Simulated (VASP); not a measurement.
**GW on GaN**

How does the gap of GaN change from the starting functional to GW? The cell is of the wurtzite type, one of the forms listed for this formula, which need not be the common one. The start is a cell from a database of measured crystal structures.

Main program and level: VASP 6.6.1; LDA; plane waves and PAW (Ga_d, N), in the first sound run; inputs show where later runs differ.

**Measured values to reproduce.**

“Studying electronic properties in GaN without electrical contacts using γ-γ vs e−-γ Perturbed Angular Correlations” (2019, pmc:6823545) quotes from earlier work for GaN, wurtzite (bulk crystal): band gap (direct gap at Gamma, earlier experiment) 3.503 ± 0.005 eV [Cited literature value; temperature and sample not stated].

The database entry behind the starting cell differs from later determinations by our own check (about 0.3 % short, ideal inner coordinate), so it need not match the best structure at ambient conditions.

## 1. Set-up

The structure is hexagonal, space group P6_3mc (No. 186). Conventional cell: a = 3.180 Å, b = 3.180 Å, c = 5.166 Å, α = 90.00°, β = 90.00°, γ = 120.00°. Nearest to Ga lie 4 N at 1.94 to 1.95 Å. Nearest to N lie 4 Ga at 1.94 to 1.95 Å. Farther neighbours and most contacts between anions are not listed.

## 2. Relaxation

The atoms are relaxed first inside the given cell, which is kept (ISIF = 2), since band edges depend on the positions.

Input file INCAR:

```
SYSTEM = GaN
PREC = Accurate
ENCUT = 520
EDIFF = 1E-06
NELM = 100
ISMEAR = 0
SIGMA = 0.05
LREAL = .FALSE.
ALGO = Normal
GGA = CA
NBANDS = 24
LWAVE = .FALSE.
LCHARG = .FALSE.
KPAR = 8
IBRION = 2
NSW = 60
ISIF = 2
EDIFFG = -0.01
```

Input file POSCAR:

```
GaN
1.0
    3.1800000000      0.0000000000      0.0000000000
   -1.5900000000      2.7539607840      0.0000000000
    0.0000000000      0.0000000000      5.1660000000
Ga N
2 2
Direct
    0.6666666667      0.3333333333      0.5000000000
    0.3333333333      0.6666666667      0.0000000000
    0.6666666667      0.3333333333      0.8750000000
    0.3333333333      0.6666666667      0.3750000000
```

Input file KPOINTS:

```
Automatic mesh
0
Gamma
7 7 4
0 0 0
```

The projector-augmented-wave data sets are Ga_d and N (PBE family, release 64).

On the command line:

```
mpirun -np 8 vasp_std
```

The program printed:

```text
[banner, memory and clock lines left out]
running    8 mpi-ranks, on    1 nodes
 distrk:  each k-point on    1 cores,    8 groups
 distr:  one band on    1 cores,    1 groups

 POSCAR found type information on POSCAR GaN
 POSCAR found :  2 types and       4 ions
|                                                                             |
|           W    W    AA    RRRRR   N    N  II  N    N   GGGG   !!!           |
|           W    W   A  A   R    R  NN   N  II  NN   N  G    G  !!!           |
|           W    W  A    A  R    R  N N  N  II  N N  N  G       !!!           |
|           W WW W  AAAAAA  RRRRR   N  N N  II  N  N N  G  GGG   !            |
|           WW  WW  A    A  R   R   N   NN  II  N   NN  G    G                |
|           W    W  A    A  R    R  N    N  II  N    N   GGGG   !!!           |
|                                                                             |
|     For optimal performance we recommend to set                             |
|       NCORE = 2 up to number-of-cores-per-socket                            |
|     NCORE specifies how many cores store one orbital (NPAR=cpu/NCORE).      |
|     This setting can greatly improve the performance of VASP for DFT.       |
|     The default, NCORE=1 might be grossly inefficient on modern             |
|     multi-core architectures or massively parallel machines. Do your        |
|     Unfortunately you need to use the default for GW and RPA                |
|     calculations (for HF NCORE is supported but not extensively tested      |
|     yet).                                                                   |
|                                                                             |

|                                                                             |
|               ----> ADVICE to this user running VASP <----                  |
|                                                                             |
|     You enforced a specific xc type in the INCAR file but a different       |
|     [... a line on the potential file left out ...]
|     I HOPE YOU KNOW WHAT YOU ARE DOING!                                     |
|                                                                             |

 LDA part: xc-table for (Slater(with rela. corr.)+CA(PZ))
 , standard interpolation
 POSCAR, INCAR and KPOINTS ok, starting setup
 FFT: planning ... GRIDC
 FFT: planning ... GRID_SOFT
 FFT: planning ... GRID
 WAVECAR not read
 entering main loop
       N       E                     dE             d eps       ncg     rms          rms(c)
DAV:   1     0.263940396871E+03    0.26394E+03   -0.18351E+04  1280   0.282E+03
DAV:   2    -0.547363945852E+00   -0.26449E+03   -0.25276E+03  1304   0.510E+02
DAV:   3    -0.309068410553E+02   -0.30359E+02   -0.30137E+02  1352   0.142E+02
DAV:   4    -0.318021178464E+02   -0.89528E+00   -0.89413E+00  1560   0.272E+01
DAV:   5    -0.318175515578E+02   -0.15434E-01   -0.15432E-01  1344   0.317E+00    0.104E+01
DAV:   6    -0.280098366551E+02    0.38077E+01   -0.11584E+01  2024   0.555E+01    0.306E+00
DAV:   7    -0.280654352543E+02   -0.55599E-01   -0.14721E+00  1184   0.925E+00    0.264E+00
DAV:   8    -0.280300359250E+02    0.35399E-01   -0.29345E-01  1976   0.632E+00    0.106E+00
DAV:   9    -0.280053231524E+02    0.24713E-01   -0.93876E-02  1888   0.488E+00    0.331E-01
DAV:  10    -0.280061226382E+02   -0.79949E-03   -0.60260E-03  1408   0.709E-01    0.855E-02
DAV:  11    -0.280059155538E+02    0.20708E-03   -0.12481E-03  1816   0.633E-01    0.370E-02
DAV:  12    -0.280059266531E+02   -0.11099E-04   -0.13532E-04  1264   0.848E-02    0.403E-02
DAV:  13    -0.280059248443E+02    0.18088E-05   -0.54670E-05  1792   0.656E-02    0.194E-02
DAV:  14    -0.280059241624E+02    0.68180E-06   -0.65956E-06  1232   0.199E-02
   1 F= -.28005924E+02 E0= -.28005924E+02  d E =-.280059E+02
 curvature:   0.00 expect dE= 0.000E+00 dE for cont linesearch  0.000E+00
 trial: gam= 0.00000 g(F)=  0.310E-02 g(S)=  0.000E+00 ort = 0.000E+00 (trialstep = 0.100E+01)
 search vector abs. value=  0.310E-02
 bond charge predicted
       N       E                     dE             d eps       ncg     rms          rms(c)
DAV:   1    -0.280056878513E+02    0.23699E-03   -0.59158E-01  1152   0.546E+00    0.885E-02
DAV:   2    -0.280072286956E+02   -0.15408E-02   -0.16468E-02  1384   0.114E+00    0.432E-02
DAV:   3    -0.280072211073E+02    0.75883E-05   -0.43344E-04  1488   0.194E-01    0.247E-02
DAV:   4    -0.280072035161E+02    0.17591E-04   -0.57815E-05  1544   0.879E-02    0.505E-03
DAV:   5    -0.280072051427E+02   -0.16266E-05   -0.17545E-05  1256   0.317E-02    0.456E-03
DAV:   6    -0.280072050374E+02    0.10532E-06   -0.22468E-07   760   0.826E-03
   2 F= -.28007205E+02 E0= -.28007205E+02  d E =-.128087E-02
 trial-energy change:   -0.001281  1 .order   -0.001301   -0.003101    0.000500
 step:   0.8571(harm=  0.8612)  dis= 0.00524  next Energy=   -28.007241 (dE=-0.132E-02)
 bond charge predicted
       N       E                     dE             d eps       ncg     rms          rms(c)
DAV:   1    -0.280072080506E+02   -0.29079E-05   -0.12022E-02  1152   0.778E-01    0.126E-02
DAV:   2    -0.280072406183E+02   -0.32568E-04   -0.34696E-04  1456   0.165E-01    0.606E-03
DAV:   3    -0.280072405927E+02    0.25589E-07   -0.99296E-06  1432   0.281E-02
   3 F= -.28007241E+02 E0= -.28007241E+02  d E =-.131643E-02
 curvature:  -0.43 expect dE=-0.271E-07 dE for cont linesearch -0.271E-07
 trial: gam=-0.00449 g(F)=  0.630E-07 g(S)=  0.000E+00 ort = 0.140E-04 (trialstep = 0.971E+00)
 search vector abs. value=  0.101E-09
 reached required accuracy - stopping structural energy minimisation
```

Elapsed: 7.6 s, on 8 MPI ranks of AMD EPYC 7R43, shared host; peak memory 1.2 GiB; 56 s of CPU time.

Lines that name or quote the potential files are left out of all logs, and their timing lines are given in words.

OUTCAR, selected parts (step 2):

```text
ion  position               nearest neighbor table
   1  0.667  0.333  0.500-   3 1.94   4 1.95   4 1.95   4 1.95
   2  0.333  0.667  0.000-   4 1.94   3 1.95   3 1.95   3 1.95
   3  0.667  0.333  0.875-   1 1.94   2 1.95   2 1.95   2 1.95
   4  0.333  0.667  0.375-   2 1.94   1 1.95   1 1.95   1 1.95

  LATTYP: Found a hexagonal cell.
 ALAT       =     3.1800000000
 C/A-ratio  =     1.6245283019

 Subroutine GETGRP returns: Found 12 space group operations
 (whereof  6 operations were pure point group operations)

The static configuration has the point symmetry C_3v.
 The point group associated with its full space group is C_6v.

 Found     24 irreducible k-points:

   k-points           NKPTS =     24   k-points in BZ     NKDIM =     24   number of bands    NBANDS=     24

   dimension x,y,z NGX =    24 NGY =   24 NGZ =   40
   dimension x,y,z NGXF=    48 NGYF=   48 NGZF=   80

   ENCUT  =  520.0 eV  38.22 Ry    6.18 a.u.   5.91  5.91  9.61*2*pi/ulx,y,z

   NELECT =      36.0000    total number of electrons

 k-points in reciprocal lattice and weights: Automatic mesh
   0.00000000  0.00000000  0.00000000       0.005
   0.14285714  0.00000000  0.00000000       0.031
   0.28571429 -0.00000000  0.00000000       0.031
   0.42857143  0.00000000  0.00000000       0.031
   0.14285714  0.14285714  0.00000000       0.031
   0.28571429  0.14285714  0.00000000       0.061
   0.42857143  0.14285714  0.00000000       0.031
   0.28571429  0.28571429  0.00000000       0.031
   0.00000000  0.00000000  0.25000000       0.010
[...]
0.42857143  0.14285714  0.50000000       0.031
   0.28571429  0.28571429  0.50000000       0.031

 average (electrostatic) potential at core
       1 -63.0837       2 -63.0837       3 -62.0024       4 -62.0024

 E-fermi :   5.3728

 k-point     1 :       0.0000    0.0000    0.0000
  band No.  band energies     occupation
    ...
     14       4.0151      2.00000
     15       4.0151      2.00000
     16       5.0527      2.00000
     17       5.0823      2.00000
     18       5.0823      2.00000
     19       7.0756      0.00000
     20       9.2778      0.00000
     21      14.1884      0.00000
     22      14.8344      0.00000
     23      14.8344      0.00000
    ...

 k-point     2 :       0.1429    0.0000    0.0000
  band No.  band energies     occupation
    ...
     14       2.6750      2.00000
     15       3.6130      2.00000
     16       3.6992      2.00000
     17       4.8389      2.00000
     18       4.8974      2.00000
     19       8.2910      0.00000
     20      10.3204      0.00000
     21      13.3877      0.00000
     22      14.0149      0.00000
     23      15.3129      0.00000
    ...

 k-point     3 :       0.2857   -0.0000    0.0000
  band No.  band energies     occupation
    ...
     14       0.5229      2.00000
     15       1.7324      2.00000
     16       2.8565      2.00000
     17       4.1327      2.00000
     18       4.4575      2.00000
     19       9.6552      0.00000
     20      10.8604      0.00000
     21      12.0760      0.00000
     22      13.4310      0.00000
     23      15.2018      0.00000
    ...

  Total       -1.1743588     -1.1743588     -0.8936033      0.0000000      0.0000000     -0.0000000
  in kB      -41.5883907    -41.5883907    -31.6457986      0.0000000      0.0000000     -0.0000000
  external PRESSURE =     -38.2741934 kB  Pullay stress =       0.0000000 kB

  energy-cutoff  :      520.00
  volume of cell :       45.24
      direct lattice vectors                 reciprocal lattice vectors
     3.180000000  0.000000000  0.000000000     0.314465409  0.181556688  0.000000000
    -1.590000000  2.753960784  0.000000000     0.000000000  0.363113377  0.000000000
     0.000000000  0.000000000  5.166000000     0.000000000  0.000000000  0.193573364

 POSITION                                       TOTAL-FORCE (eV/Angst)
 -----------------------------------------------------------------------------------
      1.59000      0.91799      2.57776        -0.000000     -0.000000     -0.000571
     -0.00000      1.83597      5.16076         0.000000     -0.000000     -0.000571
      1.59000      0.91799      4.52549         0.000000      0.000000      0.000571
     -0.00000      1.83597      1.94249        -0.000000     -0.000000      0.000571
 -----------------------------------------------------------------------------------
    total drift:                               -0.000001     -0.000001     -0.002832

  FREE ENERGIE OF THE ION-ELECTRON SYSTEM (eV)
  ---------------------------------------------------
  free  energy   TOTEN  =       -28.0072405927 eV

  energy  without entropy=      -28.0072405927  energy(sigma->0) =      -28.00724059

 reached required accuracy - stopping structural energy minimisation

[... 3 further parts left out ...]
```

CONTCAR:

```
GaN
   1.00000000000000
     3.1800000000000002    0.0000000000000000    0.0000000000000000
    -1.5900000000000001    2.7539607840000002    0.0000000000000000
     0.0000000000000000    0.0000000000000000    5.1660000000000004
  Ga              N
     2     2
Direct
     0.6666666667000030    0.3333333332999970    0.4989852931762767
     0.3333333332999970    0.6666666667000030    0.9989852931762767
     0.6666666667000030    0.3333333332999970    0.8760147068237233
     0.3333333332999970    0.6666666667000030    0.3760147068237233
```

The PAW data sets were made with PBE, though LDA sets exist; this is a small mismatch. The run keeps the 12 symmetry operations of its start, so it cannot find a distortion of lower symmetry.

Step by step:

```
step  energy less that of the first step (eV)  largest force (eV/Å)
   1                                   0.0000                0.1268
   2                                  -0.0013                0.0204
   3                                  -0.0013                0.0006
```

The relaxed structure:

```xyz
4
Lattice="3.1800 0.0000 0.0000 -1.5900 2.7540 0.0000 0.0000 0.0000 5.1660" Properties=species:S:1:pos:R:3 pbc="T T T"
Ga    1.5900    0.9180    2.5778
Ga    0.0000    1.8360   -0.0052
N     1.5900    0.9180    4.5255
N     0.0000    1.8360    1.9425
```

Numbers from this step:

- free energy (TOTEN): -28.01 eV
- Fermi energy: 5.373 eV
- pressure: -3.827 GPa

At LDA, with these data sets, the largest force is down to 5.7e-4 eV/Å.

(Part 1 of 4 ends here.)

[Lines on the potential files, build, host, timing and source positions are cut from VASP's logs without a mark.]

[Logs are printed without paths, hosts, clocks, repeated set-up lines and the standing remarks that a program may print on its own settings, such as how far it seeks lower states.]

[Hosts, paths, dates, database ids (printed as entryN), source tags and the programs' standing remarks are cut or masked in the printed files.]

[Pressures printed for these runs are not shown converged in the cutoff: they can be off by several GPa and have the wrong sign.]

[In band tables of VASP the shares of atoms and orbitals are scaled to a sum of 1 inside the atoms' spheres.]
